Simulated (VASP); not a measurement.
# TaO2 (P4_2/mnm) in VASP: single point with r2SCAN

Aim: the single point of TaO2 with r2SCAN.

All numbers are computed with VASP 6.6.1; they aren't measurements. Logs are shortened: lines on timing, memory, paths and dates and some standing lists are left out, and cuts for length are marked.

## Step 1: The cell of the first run

The structure is tetragonal, space group P4_2/mnm (No. 136). Conventional cell: a = 5.118 Å, b = 5.118 Å, c = 2.760 Å, α = 90.00°, β = 90.00°, γ = 90.00°. Within 2.8 Å of Ta (site symmetry mmm) lie 6 O at 2.06 to 2.08 Å and 2 Ta at 2.76 Å. Within 2.8 Å of O (site symmetry m2m) lie 3 Ta at 2.06 to 2.08 Å and 2 O at 2.76 Å.

## Step 2: Single point, r2SCAN (strain +0.030 along x and y, -0.030 along z)

POSCAR reads:

```
TaO2
1.0
    5.1175043941      0.0000000000      0.0000000000
    0.0000000000      5.1175043941      0.0000000000
    0.0000000000      0.0000000000      2.7603463290
Ta O
2 4
Direct
    0.0000000000      0.0000000000      0.5000000000
    0.5000000000      0.5000000000      0.0000000000
    0.7155708198      0.2844291802      0.5000000000
    0.2844291802      0.7155708198      0.5000000000
    0.2155708198      0.2155708198      0.0000000000
    0.7844291802      0.7844291802      0.0000000000
```

INCAR.step1 reads:

```
SYSTEM = TaO2
PREC     = Accurate       ! precision mode
ENCUT    = 520            ! plane-wave cutoff, eV
ISMEAR   = 0              ! smearing method
SIGMA    = 0.15           ! smearing width, eV
LREAL    = .False.        ! projectors in reciprocal space
LASPH    = .True.         ! aspherical terms in the spheres
NELM     = 80             ! most SCF steps
NBANDS   = 32             ! bands
GGA      = PE             ! functional
ALGO     = Normal         ! electronic algorithm
EDIFF    = 1E-4           ! SCF threshold, eV
LWAVE    = .True.         ! write WAVECAR
LCHARG   = .False.        ! write CHGCAR
```

INCAR.step2 reads:

```
SYSTEM = TaO2
PREC     = Accurate       ! precision mode
ENCUT    = 520            ! plane-wave cutoff, eV
EDIFF    = 1E-6           ! SCF threshold, eV
ISMEAR   = 0              ! smearing method
SIGMA    = 0.15           ! smearing width, eV
LREAL    = .False.        ! projectors in reciprocal space
LASPH    = .True.         ! aspherical terms in the spheres
NELM     = 80             ! most SCF steps
ALGO     = Normal         ! electronic algorithm
ISIF     = 2              ! what is computed and relaxed
LWAVE    = .False.        ! write WAVECAR
LCHARG   = .False.        ! write CHGCAR
METAGGA  = R2SCAN         ! meta-GGA
LMIXTAU  = .True.       
NBANDS   = 32             ! bands
ISTART   = 1
```

KPOINTS reads:

```
Automatic mesh
0
Gamma
  10 10 16
  0 0 0
```

Potentials or basis: VASP PAW PBE potentials, release 64 (Ta_pv, O).

The run is started by

```bash
> cat potpaw_PBE.64/Ta_pv/POTCAR potpaw_PBE.64/O/POTCAR > POTCAR
> cp INCAR.step1 INCAR
> mpirun -np 1 vasp_std > vasp.out
> cp INCAR.step2 INCAR
> mpirun -np 1 vasp_std > vasp.out
```

OUTCAR:

```text
SYSTEM = TaO2
   PREC = Accurate
   ENCUT = 520
   EDIFF = 1E-6
   ISMEAR = 0
   LREAL = .False.
   LASPH = .True.
   NELM = 80
   ISIF = 2
   METAGGA = R2SCAN
   ISTART = 1

 ion  position               nearest neighbor table
   1  0.000  0.000  0.500-   3 2.06   4 2.06   5 2.08   6 2.08   5 2.08   6 2.08
   2  0.500  0.500  0.000-   5 2.06   6 2.06   3 2.08   4 2.08   3 2.08   4 2.08
   3  0.716  0.284  0.500-   1 2.06   2 2.08   2 2.08
   4  0.284  0.716  0.500-   1 2.06   2 2.08   2 2.08
   5  0.216  0.216  0.000-   2 2.06   1 2.08   1 2.08
   6  0.784  0.784  0.000-   2 2.06   1 2.08   1 2.08

  LATTYP: Found a simple tetragonal cell.
 ALAT       =     5.1175043941
 C/A-ratio  =     0.5393930550

  Lattice vectors:

 A1 = (   5.1175043941,   0.0000000000,   0.0000000000)
 A2 = (   0.0000000000,   5.1175043941,   0.0000000000)
 A3 = (   0.0000000000,   0.0000000000,   2.7603463290)

Analysis of symmetry for initial positions (statically):
=====================================================================
 Subroutine PRICEL returns:
 Original cell was already a primitive cell.

 Routine SETGRP: Setting up the symmetry group for a
 simple tetragonal supercell.

 Subroutine GETGRP returns: Found 16 space group operations
 (whereof  8 operations were pure point group operations)
 out of a pool of 16 trial point group operations.

The static configuration has the point symmetry D_2h.
 The point group associated with its full space group is D_4h.

Analysis of symmetry for dynamics (positions and initial velocities):
=====================================================================
 Subroutine PRICEL returns:
 Original cell was already a primitive cell.

 Routine SETGRP: Setting up the symmetry group for a
 simple tetragonal supercell.

 Subroutine GETGRP returns: Found 16 space group operations
 (whereof  8 operations were pure point group operations)
 out of a pool of 16 trial point group operations.

The dynamic configuration has the point symmetry D_2h.
 The point group associated with its full space group is D_4h.

 Subroutine INISYM returns: Found 16 space group operations
 (whereof  8 operations are pure point group operations),
 and found     1 'primitive' translations

----------------------------------------------------------------------------------------
[... 89 lines left out ...]
   NGX,Y,Z   is equivalent  to a cutoff of  12.99, 12.99, 14.45 a.u.
   NGXF,Y,Z  is equivalent  to a cutoff of  25.99, 25.99, 28.91 a.u.
 SYSTEM =  TaO2
   PREC   = accura    normal or accurate (medium, high low for compatibility)
   ISTART =      1    job   : 0-new  1-cont  2-samecut
   ICHARG =      0    charge: 1-file 2-atom 10-const
   ISPIN  =      1    spin polarized calculation?
   LNONCOLLINEAR =      F non collinear calculations
   LSORBIT =      F    spin-orbit coupling
   LASPH  =      T    aspherical Exc in radial PAW
   ENCUT  =  520.0 eV  38.22 Ry    6.18 a.u.   9.52  9.52  5.13*2*pi/ulx,y,z
   NELM   =     80;   NELMIN=  2; NELMDL=  0     # of ELM steps
   EDIFF  = 0.1E-05   stopping-criterion for ELM
   LREAL  =      F    real-space projection
[... 7 lines left out ...]
   TEBEG  =    0.0;   TEEND  =   0.0 temperature during run
   PSTRESS=    0.0 pullay stress
   NELECT =      46.0000    total number of electrons
   NUPDOWN=      -1.0000    fix difference up-down
   EMIN   =  10.00;   EMAX   =-10.00  energy-range for DOS
   EFERMI =   0.00;   METHOD = LEGACY
   ISMEAR =     0;   SIGMA  =   0.15  broadening in eV -4-tet -1-fermi 0-gaus
   EFERMI_NEDOS =   21; number of points for ismear=-14 and -15
   IALGO  =     38    algorithm
   IMIX   =      4    mixing-type and parameters
     AMIX     =   0.40;   BMIX     =  1.00
     AMIX_MAG =   1.60;   BMIX_MAG =  1.00
  volume/ion in A,a.u.               =      12.05        81.31
  Fermi-wavevector in a.u.,A,eV,Ry     =   1.408102  2.660927 26.976967  1.982751
  Thomas-Fermi vector in A             =   2.530294
   LORBIT       =      0    0 simple, 1 ext, 2 COOP (PROOUT), +10 PAW based schemes
   METAGGA = R2SCAN    functional components
   LHFCALC =     F    Hartree Fock is set to
   AEXX    =    0.0000 exact exchange contribution
   IVDW    =     0    specifies the selected vdW correction
   LEPSILON=     F    determine dielectric tensor
   LRPA    =     F    only Hartree local field effects (RPA)
 non-spin polarized calculation
 Gauss-broadening in eV      SIGMA  =   0.15
  energy-cutoff  :      520.00
  volume of cell :       72.29
 maximum number of plane-waves:      1967
 NGX is ok and might be reduce to    40
   NGX = 19   NGY = 19   NGZ = 11

 number of electron      46.0000004 magnetization

 Free energy of the ion-electron system (eV)
  ---------------------------------------------------
  ext. energy  EPLUGINS =         0.00000000
  ---------------------------------------------------
  free energy    TOTEN  =      -137.67547872 eV

  energy without entropy =     -137.65387130  energy(sigma->0) =     -137.66467501

 E-fermi :   5.0368     XC(G=0): -12.0293

 val. band max:        5.0320067340   @ k =   0.4000   0.2000   0.5000
 cond. band min:       5.0394555621   @ k =   0.5000   0.1000   0.3750
 fundamental gap:      0.0074488281
 Fermi energy:         5.0368035849

 k-point     1 :       0.0000    0.0000    0.0000
  band No.  band energies     occupation
      1     -32.7326      2.00000
      2     -32.7326      2.00000
      3     -32.4520      2.00000
      4     -32.4520      2.00000
      5     -31.9003      2.00000
      6     -31.8806      2.00000
[... 829 lines left out ...]
     31      11.1936      0.00000
     32      11.2186      0.00000

 [... further k-points ...]
[... 5 lines left out ...]
  --------------------------------------------------------------------------------------
  -------------------------------------------------------------------------------------
  Total       -5.9607356     -5.9607356      3.6226341      0.0000000      0.0000000      0.0000000
  in kB     -132.1083959   -132.1083959     80.2888107      0.0000000      0.0000000      0.0000000
  external PRESSURE =     -61.3093270 kB  Pullay stress =       0.0000000 kB

 VOLUME and BASIS-vectors are now :
 -----------------------------------------------------------------------------
  energy-cutoff  :      520.00
  volume of cell :       72.29
      direct lattice vectors                 reciprocal lattice vectors
     5.117504394  0.000000000  0.000000000     0.195407746  0.000000000  0.000000000
     0.000000000  5.117504394  0.000000000     0.000000000  0.195407746  0.000000000
     0.000000000  0.000000000  2.760346329     0.000000000  0.000000000  0.362273382

 POSITION                                       TOTAL-FORCE (eV/Angst)
 -----------------------------------------------------------------------------------
      0.00000      0.00000      1.38017        -0.000000      0.000000      0.000000
      2.55875      2.55875      0.00000        -0.000000      0.000000      0.000000
      3.66194      1.45557      1.38017         0.162667     -0.162667      0.000000
      1.45557      3.66194      1.38017        -0.162667      0.162667      0.000000
      1.10318      1.10318      0.00000         0.162667      0.162667     -0.000000
      4.01432      4.01432      0.00000        -0.162667     -0.162667      0.000000
 -----------------------------------------------------------------------------------
    total drift:                                0.000000     -0.000000      0.000000

  FREE ENERGIE OF THE ION-ELECTRON SYSTEM (eV)
  ---------------------------------------------------
  free  energy   TOTEN  =      -137.6754787166 eV

  energy  without entropy=     -137.6538713002  energy(sigma->0) =     -137.66467501
```

OUTCAR.step1:

```text
SYSTEM = TaO2
   PREC = Accurate
   ENCUT = 520
   ISMEAR = 0
   LREAL = .False.
   LASPH = .True.
   NELM = 80
[... 1079 lines left out ...]
      1.45557      3.66194      1.38017        -0.090911      0.090911      0.000000
      1.10318      1.10318      0.00000         0.090911      0.090911      0.000000
      4.01432      4.01432      0.00000        -0.090911     -0.090911     -0.000000
 -----------------------------------------------------------------------------------
    total drift:                                0.000000     -0.000000      0.000000

  FREE ENERGIE OF THE ION-ELECTRON SYSTEM (eV)
  ---------------------------------------------------
  free  energy   TOTEN  =       -58.7419082828 eV

  energy  without entropy=      -58.7166516237  energy(sigma->0) =      -58.72927995
```

Wall time 15 min (1 thread of AMD EPYC 9R45 (Zen 5), shared host); peak memory 0.42 GiB.

What came out:

```yaml
Free_energy: -137.6755 eV
Pressure: -6.1 GPa
Largest_force: 0.230 eV/Å
Band_gap_on_the_k_mesh: zero (bands 23 and 24 overlap by 3.20 eV)
```

Forces in eV/Å, atoms in the order of the input:
```
Ta   0.000  0.000  0.000
Ta   0.000  0.000  0.000
O    0.163 -0.163  0.000
O   -0.163  0.163  0.000
O    0.163  0.163  0.000
O   -0.163 -0.163  0.000
```

Caveat: the cell differs from its parent crystal (strain +0.030 along x and y, -0.030 along z); the stress differs along the axes, from -13 to 8 GPa; the PAW data sets were made with another functional, which shifts forces and pressure a little; spin-orbit coupling is left out, which moves the levels of the heavy elements.
